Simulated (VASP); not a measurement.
# SnClF (P4mm) in VASP: notebook

The runs below take SnClF through single point, with PBEsol.

Everything below comes from runs of VASP 6.6.1. Logs are shortened: lines on timing, memory, paths and dates and some standing lists are left out, and cuts for length are marked.

## (1) The cell of the first run

The structure is tetragonal, space group P4mm (No. 99). Conventional cell: a = 3.971 Å, b = 3.971 Å, c = 7.242 Å, α = 90.00°, β = 90.00°, γ = 90.00°. Within 3.3 Å of Sn (site symmetry 4mm) lie 4 F at 2.45 Å and 5 Cl at 3.00 to 3.24 Å. Sn (site symmetry 4mm) has 4 F at 2.51 Å and 5 Cl at 3.00 to 3.24 Å within 3.3 Å. Within 4.1 Å of Cl (site symmetry 4mm) lie 6 Sn at 3.00 to 4.00 Å and 4 F at 3.17 Å and 8 Cl at 3.56 to 3.97 Å. Cl (site symmetry 4mm) has 6 Sn at 3.00 to 4.00 Å and 4 F at 3.25 Å and 8 Cl at 3.56 to 3.97 Å within 4.1 Å. Within 3.3 Å of F (site symmetry 2mm) lie 4 Sn at 2.45 to 2.51 Å and 4 F at 2.81 Å and 4 Cl at 3.17 to 3.25 Å.

## (2) Single point, PBEsol (all F atoms moved -0.050 Å, as atom 5 along Cartesian [0 0 1])

Contents of INCAR:

```
SYSTEM = SnClF
PREC     = Accurate       ! precision mode
ENCUT    = 520            ! plane-wave cutoff, eV
EDIFF    = 1E-7           ! SCF threshold, eV
ISMEAR   = 0              ! smearing method
SIGMA    = 0.05           ! smearing width, eV
LREAL    = .FALSE.        ! projectors in reciprocal space
LASPH    = .TRUE.         ! aspherical terms in the spheres
NELM     = 60             ! most SCF steps
ALGO     = Normal         ! electronic algorithm
ISIF     = 2              ! what is computed and relaxed
LWAVE    = .FALSE.        ! write WAVECAR
LCHARG   = .FALSE.        ! write CHGCAR
GGA      = PS             ! functional
NBANDS   = 37             ! bands
```

Contents of KPOINTS:

```
regular mesh
0
G
  8 8 4
  0 0 0
```

Contents of POSCAR:

```
SnClF
1.0
    3.9712586655      0.0000000000      0.0000000000
    0.0000000000      3.9712586655      0.0000000000
    0.0000000000      0.0000000000      7.2420017858
Sn Cl F
2 2 2
Direct
    0.0000000000      0.5000000000      0.7959391445
    0.5000000000      0.0000000000      0.2040608555
    0.5000000000      0.0000000000      0.6512405411
    0.0000000000      0.5000000000      0.3487594589
    0.5000000000      0.5000000000     -0.0069041684
    0.0000000000      0.0000000000     -0.0069041684
```

Potentials or basis: VASP PAW PBE potentials, release 64 (Sn_d, Cl, F).

Command:

```bash
$ cat potpaw_PBE.64/Sn_d/POTCAR potpaw_PBE.64/Cl/POTCAR potpaw_PBE.64/F/POTCAR > POTCAR
$ mpirun -np 1 vasp_std > vasp.out
```

OUTCAR:

```text
SYSTEM = SnClF
   PREC = Accurate
   ENCUT = 520
   EDIFF = 1E-7
   ISMEAR = 0
   LREAL = .FALSE.
   LASPH = .TRUE.
   NELM = 60
   ISIF = 2
   GGA = PS

 ion  position               nearest neighbor table
   1  0.000  0.500  0.796-   5 2.45   6 2.45   6 2.45   5 2.45   3 3.00   3 3.00   3 3.00   3 3.00

   2  0.500  0.000  0.204-   5 2.51   6 2.51   5 2.51   6 2.51   4 3.00   4 3.00   4 3.00   4 3.00

   3  0.500  0.000  0.651-   1 3.00   1 3.00   1 3.00   1 3.00
   4  0.000  0.500  0.349-   2 3.00   2 3.00   2 3.00   2 3.00
   5  0.500  0.500  0.993-   1 2.45   1 2.45   2 2.51   2 2.51
   6  0.000  0.000  0.993-   1 2.45   1 2.45   2 2.51   2 2.51

  LATTYP: Found a simple tetragonal cell.
 ALAT       =     3.9712586655
 C/A-ratio  =     1.8236036471

  Lattice vectors:

 A1 = (   3.9712586655,   0.0000000000,   0.0000000000)
 A2 = (   0.0000000000,   3.9712586655,   0.0000000000)
 A3 = (   0.0000000000,   0.0000000000,   7.2420017858)

Analysis of symmetry for initial positions (statically):
=====================================================================
 Subroutine PRICEL returns:
 Original cell was already a primitive cell.

 Routine SETGRP: Setting up the symmetry group for a
 simple tetragonal supercell.

 Subroutine GETGRP returns: Found  8 space group operations
 (whereof  4 operations were pure point group operations)
 out of a pool of 16 trial point group operations.

The static configuration has the point symmetry C_2v.
 The point group associated with its full space group is C_4v.

Analysis of symmetry for dynamics (positions and initial velocities):
=====================================================================
 Subroutine PRICEL returns:
 Original cell was already a primitive cell.

 Routine SETGRP: Setting up the symmetry group for a
 simple tetragonal supercell.

 Subroutine GETGRP returns: Found  8 space group operations
 (whereof  4 operations were pure point group operations)
 out of a pool of 16 trial point group operations.

The dynamic configuration has the point symmetry C_2v.
 The point group associated with its full space group is C_4v.

 Subroutine INISYM returns: Found  8 space group operations
 (whereof  4 operations are pure point group operations),
 and found     1 'primitive' translations

----------------------------------------------------------------------------------------

                                     Primitive cell

  volume of cell :     114.2129

  direct lattice vectors                    reciprocal lattice vectors
     3.971258666  0.000000000  0.000000000     0.251809334  0.000000000  0.000000000
     0.000000000  3.971258666  0.000000000     0.000000000  0.251809334  0.000000000
     0.000000000  0.000000000  7.242001786     0.000000000  0.000000000  0.138083368

  length of vectors
     3.971258666  3.971258666  7.242001786     0.251809334  0.251809334  0.138083368

  position of ions in fractional coordinates (direct lattice)
     0.000000000  0.500000000  0.795939144
     0.500000000  0.000000000  0.204060856
     0.500000000  0.000000000  0.651240541
     0.000000000  0.500000000  0.348759459
     0.500000000  0.500000000  0.993095832
     0.000000000  0.000000000  0.993095832

  ion indices of the primitive-cell ions
   primitive index   ion index
                 1           1
                 2           2
                 3           3
                 4           4
                 5           5
                 6           6

----------------------------------------------------------------------------------------

 KPOINTS: regular mesh

Automatic generation of k-mesh.
 Grid dimensions read from file:
 generate k-points for:    8    8    4

 Generating k-lattice:

  Cartesian coordinates                     Fractional coordinates (reciprocal lattice)
     0.031476167  0.000000000  0.000000000     0.125000000  0.000000000  0.000000000
     0.000000000  0.031476167  0.000000000     0.000000000  0.125000000  0.000000000
     0.000000000  0.000000000  0.034520842     0.000000000  0.000000000  0.250000000

  Length of vectors
     0.031476167  0.031476167  0.034520842

  Shift w.r.t. Gamma in fractional coordinates (k-lattice)
     0.000000000  0.000000000  0.000000000

 Subroutine IBZKPT returns following result:
 ===========================================

 Found     45 irreducible k-points:

 Following reciprocal coordinates:
            Coordinates               Weight
  0.000000  0.000000  0.000000      1.000000
  0.125000  0.000000  0.000000      4.000000
  0.250000  0.000000  0.000000      4.000000
  0.375000  0.000000  0.000000      4.000000
  0.500000  0.000000  0.000000      2.000000
  0.125000  0.125000  0.000000      4.000000
[... 16 lines left out ...]
  0.375000  0.125000  0.250000     16.000000
  0.500000  0.125000  0.250000      8.000000
 [... further k-points ...]
   k-points           NKPTS =     45   k-points in BZ     NKDIM =     45   number of bands    NBANDS=     37
   number of dos      NEDOS =    301   number of ions     NIONS =      6
   total plane-waves  NPLWV =  48600
   dimension x,y,z NGX =    30 NGY =   30 NGZ =   54
   dimension x,y,z NGXF=    60 NGYF=   60 NGZF=  108
   ions per type =               2   2   2
   NGX,Y,Z   is equivalent  to a cutoff of  12.56, 12.56, 12.40 a.u.
   NGXF,Y,Z  is equivalent  to a cutoff of  25.12, 25.12, 24.79 a.u.
 SYSTEM =  SnClF
   PREC   = accura    normal or accurate (medium, high low for compatibility)
   ISTART =      0    job   : 0-new  1-cont  2-samecut
   ICHARG =      2    charge: 1-file 2-atom 10-const
   ISPIN  =      1    spin polarized calculation?
   LNONCOLLINEAR =      F non collinear calculations
   LSORBIT =      F    spin-orbit coupling
   LASPH  =      T    aspherical Exc in radial PAW
   ENCUT  =  520.0 eV  38.22 Ry    6.18 a.u.   7.38  7.38 13.47*2*pi/ulx,y,z
   NELM   =     60;   NELMIN=  2; NELMDL= -5     # of ELM steps
   EDIFF  = 0.1E-06   stopping-criterion for ELM
   LREAL  =      F    real-space projection
   EDIFFG = 0.1E-05   stopping-criterion for IOM
   NSW    =      0    number of steps for IOM
   IBRION =     -1    ionic relax: 0-MD 1-quasi-New 2-CG
   NFREE  =      0    steps in history (QN), initial steepest desc. (CG)
   ISIF   =      2    stress and relaxation
   ISYM   =      2    0-nonsym 1-usesym 2-fastsym
   POTIM  = 0.5000    time-step for ionic-motion
   TEBEG  =    0.0;   TEEND  =   0.0 temperature during run
   PSTRESS=    0.0 pullay stress
   NELECT =      56.0000    total number of electrons
   NUPDOWN=      -1.0000    fix difference up-down
   EMIN   =  10.00;   EMAX   =-10.00  energy-range for DOS
   EFERMI =   0.00;   METHOD = LEGACY
   ISMEAR =     0;   SIGMA  =   0.05  broadening in eV -4-tet -1-fermi 0-gaus
   EFERMI_NEDOS =   21; number of points for ismear=-14 and -15
   IALGO  =     38    algorithm
   IMIX   =      4    mixing-type and parameters
     AMIX     =   0.40;   BMIX     =  1.00
     AMIX_MAG =   1.60;   BMIX_MAG =  1.00
  volume/ion in A,a.u.               =      19.04       128.46
  Fermi-wavevector in a.u.,A,eV,Ry     =   1.290920  2.439484 22.673746  1.666473
  Thomas-Fermi vector in A             =   2.422721
   LORBIT       =      0    0 simple, 1 ext, 2 COOP (PROOUT), +10 PAW based schemes
   GGA     = PS    functional components
   LHFCALC =     F    Hartree Fock is set to
   AEXX    =    0.0000 exact exchange contribution
   IVDW    =     0    specifies the selected vdW correction
   LEPSILON=     F    determine dielectric tensor
   LRPA    =     F    only Hartree local field effects (RPA)
 non-spin polarized calculation
 Gauss-broadening in eV      SIGMA  =   0.05
  energy-cutoff  :      520.00
  volume of cell :      114.21
 maximum number of plane-waves:      3114
 NGX is ok and might be reduce to    30
   NGX = 15   NGY = 15   NGZ = 27

 number of electron      55.9999999 magnetization

 Free energy of the ion-electron system (eV)
  ---------------------------------------------------
  ext. energy  EPLUGINS =         0.00000000
  ---------------------------------------------------
  free energy    TOTEN  =       -26.14947965 eV

  energy without entropy =      -26.14947965  energy(sigma->0) =      -26.14947965

 E-fermi :   4.5455     XC(G=0): -10.1049

 val. band max:        4.2345327880   @ k =   0.5000   0.0000   0.0000
 cond. band min:       6.4221633804   @ k =   0.0000   0.0000   0.5000
 fundamental gap:      2.1876305924
 Fermi energy:         4.5454726442

 k-point     1 :       0.0000    0.0000    0.0000
  band No.  band energies     occupation
      1     -18.6876      2.00000
      2     -18.2090      2.00000
      3     -16.3653      2.00000
      4     -16.3525      2.00000
      5     -16.3525      2.00000
      6     -16.3397      2.00000
[... 29 lines left out ...]
     36      12.5067      0.00000
     37      13.3904      0.00000

 k-point     2 :       0.1250    0.0000    0.0000
  band No.  band energies     occupation
      1     -18.6704      2.00000
      2     -18.2288      2.00000
      3     -16.3643      2.00000
      4     -16.3526      2.00000
      5     -16.3523      2.00000
      6     -16.3413      2.00000
[... 29 lines left out ...]
     36      12.9150      0.00000
     37      13.3585      0.00000

 k-point     3 :       0.2500    0.0000    0.0000
  band No.  band energies     occupation
      1     -18.6205      2.00000
      2     -18.2843      2.00000
      3     -16.3639      2.00000
      4     -16.3517      2.00000
      5     -16.3451      2.00000
      6     -16.3448      2.00000
[... 29 lines left out ...]
     36      13.2427      0.00000
     37      13.7446      0.00000
[... 761 lines left out ...]
 k-point    23 :       0.3750    0.1250    0.2500
  band No.  band energies     occupation
      1     -18.5393      2.00000
      2     -18.3723      2.00000
      3     -16.3620      2.00000
      4     -16.3517      2.00000
      5     -16.3501      2.00000
      6     -16.3265      2.00000
[... 29 lines left out ...]
     36      13.6740      0.00000
     37      14.1420      0.00000

 k-point    24 :       0.5000    0.1250    0.2500
  band No.  band energies     occupation
      1     -18.4569      2.00000
      2     -18.4568      2.00000
      3     -16.3618      2.00000
      4     -16.3535      2.00000
      5     -16.3489      2.00000
      6     -16.3194      2.00000
[... 29 lines left out ...]
     36      13.2563      0.00000
     37      14.2411      0.00000

 [... further k-points ...]

------------------------ aborting loop because EDIFF is reached ----------------------------------------

  FORCE on cell =-STRESS in cart. coord.  units (eV):
  Direction    XX          YY          ZZ          XY          YZ          ZX
  --------------------------------------------------------------------------------------
  -------------------------------------------------------------------------------------
  Total       -0.0370134     -0.0370134     -0.0659301      0.0000000      0.0000000      0.0000000
  in kB       -0.5192244     -0.5192244     -0.9248668      0.0000000      0.0000000      0.0000000
  external PRESSURE =      -0.6544385 kB  Pullay stress =       0.0000000 kB

 VOLUME and BASIS-vectors are now :
 -----------------------------------------------------------------------------
  energy-cutoff  :      520.00
  volume of cell :      114.21
      direct lattice vectors                 reciprocal lattice vectors
     3.971258666  0.000000000  0.000000000     0.251809334  0.000000000  0.000000000
     0.000000000  3.971258666  0.000000000     0.000000000  0.251809334  0.000000000
     0.000000000  0.000000000  7.242001786     0.000000000  0.000000000  0.138083368

 POSITION                                       TOTAL-FORCE (eV/Angst)
 -----------------------------------------------------------------------------------
      0.00000      1.98563      5.76419         0.000000      0.000000     -0.136539
      1.98563      0.00000      1.47781         0.000000      0.000000     -0.066108
      1.98563      0.00000      4.71629         0.000000      0.000000     -0.142724
      0.00000      1.98563      2.52572         0.000000      0.000000     -0.121101
      1.98563      1.98563      7.19200         0.000000      0.000000      0.233236
      0.00000      0.00000      7.19200         0.000000      0.000000      0.233236
 -----------------------------------------------------------------------------------
    total drift:                                0.000000     -0.000000      0.000372

  FREE ENERGIE OF THE ION-ELECTRON SYSTEM (eV)
  ---------------------------------------------------
  free  energy   TOTEN  =       -26.1494796511 eV

  energy  without entropy=      -26.1494796511  energy(sigma->0) =      -26.14947965
```

Wall time 81 s (1 thread of Intel Xeon 6975P-C (Granite Rapids), shared host); peak memory 0.3 GiB.

What came out:

```yaml
Free_energy: -26.1495 eV
Pressure: -0.1 GPa
Largest_force: 0.233 eV/Å
Band_gap_on_the_k_mesh: 2.19 eV (least direct gap 2.71 eV)
```

Forces on the atoms (eV/Å):
```
Sn   0.000  0.000 -0.137
Sn   0.000  0.000 -0.066
Cl   0.000  0.000 -0.143
Cl   0.000  0.000 -0.121
F    0.000  0.000  0.233
F    0.000  0.000  0.233
```

Caveat: the cell differs from its parent crystal (all F atoms moved -0.050 Å, as atom 5 along Cartesian [0 0 1]); the PAW data sets were made with another functional, which shifts forces and pressure a little; spin-orbit coupling is left out, which moves the levels of the heavy elements. A k mesh can miss the band edges.

## (3) Single point, PBEsol (all F atoms moved +0.025 Å, as atom 5 along Cartesian [0 0 1])

Contents of INCAR:

```
SYSTEM = SnClF
  ALGO = Normal
  EDIFF = 1E-6
  ENCUT = 520
  GGA = PS
  ISIF = 2
  ISMEAR = 0
  LASPH = .TRUE.
  LCHARG = .FALSE.
  LREAL = .FALSE.
  LWAVE = .FALSE.
  NBANDS = 37
  NELM = 60
  PREC = Accurate
  SIGMA = 0.05
```

Contents of KPOINTS:

```
k-points
0
G
  8 8 4
  0 0 0
```

POSCAR: that of step 2 with these lines changed.

```diff
@@ -12,3 +12,3 @@
     0.0000000000      0.5000000000      0.3487594589
-    0.5000000000      0.5000000000     -0.0069041684
-    0.0000000000      0.0000000000     -0.0069041684
+    0.5000000000      0.5000000000      0.0034520842
+    0.0000000000      0.0000000000      0.0034520842
```

Potentials or basis: VASP PAW PBE potentials, release 64 (Sn_d, Cl, F).

Command:

```bash
$ cat potpaw_PBE.64/Sn_d/POTCAR potpaw_PBE.64/Cl/POTCAR potpaw_PBE.64/F/POTCAR > POTCAR
$ mpirun -np 1 vasp_std > vasp.out
```

Run time: 68 s. Hardware: 1 thread of Intel Xeon 6975P-C (Granite Rapids), shared host; peak memory 0.3 GiB.

The run converged. Its results:

- Free energy: -26.1582 eV
- Pressure: -0.1 GPa
- Largest force: 0.116 eV/Å
- Band gap on the k mesh: 2.26 eV (least direct gap 2.72 eV)

Forces on the atoms (eV/Å):
```
Sn   0.000  0.000  0.025
Sn   0.000  0.000  0.076
Cl   0.000  0.000  0.059
Cl   0.000  0.000  0.073
F    0.000  0.000 -0.116
F    0.000  0.000 -0.116
```

Levels at points of the mesh, in eV from the valence-band top:
| k point | band 26 | band 27 | band 28 | band 29 | band 30 | band 31 |
| --- | --- | --- | --- | --- | --- | --- |
| (0.00, 0.00, 0.00) | -1.96 | -1.96 | -0.64 | 3.27 | 4.31 | 5.56 |
| (0.50, 0.00, 0.00) | -1.82 | -0.14 | 0.00 | 3.34 | 3.53 | 4.51 |
| (0.50, 0.50, 0.00) | -2.23 | -1.11 | -1.09 | 4.06 | 4.06 | 5.04 |
| (0.00, 0.00, 0.50) | -1.76 | -1.55 | -0.45 | 2.26 | 4.04 | 5.82 |
| (0.50, 0.00, 0.50) | -1.68 | -0.19 | -0.04 | 3.16 | 3.33 | 4.56 |
| (0.50, 0.50, 0.50) | -2.74 | -1.77 | -1.76 | 4.26 | 4.26 | 4.95 |

Caveat: the cell differs from its parent crystal (all F atoms moved +0.025 Å, as atom 5 along Cartesian [0 0 1]); the PAW data sets were made with another functional, which shifts forces and pressure a little; spin-orbit coupling is left out, which moves the levels of the heavy elements. A k mesh can miss the band edges.

## (4) Single point, PBEsol (all F atoms moved +0.087 Å, as atom 5 along Cartesian [0 0 1])

Contents of INCAR:

```
PREC = Accurate ; ENCUT = 520
EDIFF = 1E-6 ; ISMEAR = 0
SIGMA = 0.05 ; LREAL = False
LASPH = True ; NELM = 60
ALGO = Normal ; ISIF = 2
LWAVE = False ; LCHARG = False
GGA = PS ; NBANDS = 37
```

Contents of KPOINTS:

```
regular mesh
0
Gamma
  8 8 4
```

POSCAR: that of step 3 with these lines changed.

```diff
@@ -12,3 +12,3 @@
     0.0000000000      0.5000000000      0.3487594589
-    0.5000000000      0.5000000000      0.0034520842
-    0.0000000000      0.0000000000      0.0034520842
+    0.5000000000      0.5000000000      0.0120822947
+    0.0000000000      0.0000000000      0.0120822947
```

Command:

```bash
$ cat potpaw_PBE.64/Sn_d/POTCAR potpaw_PBE.64/Cl/POTCAR potpaw_PBE.64/F/POTCAR > POTCAR
$ mpirun -np 1 vasp_std > vasp.out
```

Wall time 68 s (1 thread of Intel Xeon 6975P-C (Granite Rapids), shared host); peak memory 0.3 GiB.

Results (log left out):

* Free energy: -26.1254 eV
* Pressure: 0.0 GPa
* Largest force: 0.408 eV/Å
* Band gap on the k mesh: 2.07 eV (least direct gap 2.71 eV)

Forces on the atoms (eV/Å):
```
Sn   0.000  0.000  0.115
Sn   0.000  0.000  0.239
Cl   0.000  0.000  0.210
Cl   0.000  0.000  0.252
F    0.000  0.000 -0.408
F    0.000  0.000 -0.408
```

Stress tensor (GPa, compression positive):
```
 0.06  0.00  0.00
 0.00  0.06  0.00
 0.00  0.00 -0.05
```

Levels at points of the mesh, in eV from the valence-band top:
| k point | band 25 | band 26 | band 27 | band 28 | band 29 | band 30 | band 31 | band 32 |
| --- | --- | --- | --- | --- | --- | --- | --- | --- |
| (0.00, 0.00, 0.00) | -2.63 | -2.08 | -2.08 | -0.82 | 3.09 | 4.12 | 5.29 | 5.29 |
| (0.50, 0.00, 0.00) | -1.94 | -1.88 | -0.51 | 0.00 | 2.93 | 3.58 | 4.14 | 4.71 |
| (0.50, 0.50, 0.00) | -2.39 | -2.39 | -1.28 | -1.23 | 3.81 | 3.81 | 4.61 | 5.33 |
| (0.00, 0.00, 0.50) | -1.91 | -1.91 | -1.72 | -0.63 | 2.07 | 3.85 | 5.46 | 5.46 |
| (0.50, 0.00, 0.50) | -1.90 | -1.78 | -0.55 | -0.04 | 2.77 | 3.34 | 4.18 | 4.58 |
| (0.50, 0.50, 0.50) | -3.06 | -2.86 | -1.93 | -1.87 | 4.01 | 4.01 | 4.56 | 5.12 |

Caveat: the cell differs from its parent crystal (all F atoms moved +0.087 Å, as atom 5 along Cartesian [0 0 1]); the PAW data sets were made with another functional, which shifts forces and pressure a little; spin-orbit coupling is left out, which moves the levels of the heavy elements. A k mesh can miss the band edges.

## (5) Summary

```csv
cell,gap on the mesh (eV),pressure (GPa),largest force (eV/Å)
"as given, atomic positions A",2.19,-0.1,0.23
"as given, atomic positions B",2.26,-0.1,0.12
"as given, atomic positions C",2.07,0.0,0.41
```

Alike in all rows: task single point; level PBEsol; potentials or basis VASP PAW PBE potentials, release 64 (Sn_d, Cl, F); no spin polarisation; k mesh 8 × 8 × 4; cutoff (eV) 520; smearing gaussian 0.05 eV.

Caveats: the PAW data sets were made with another functional, which shifts forces and pressure a little; spin-orbit coupling is left out, which moves the levels of the heavy elements.

Absolute energies hang on the potentials; compare differences alone.
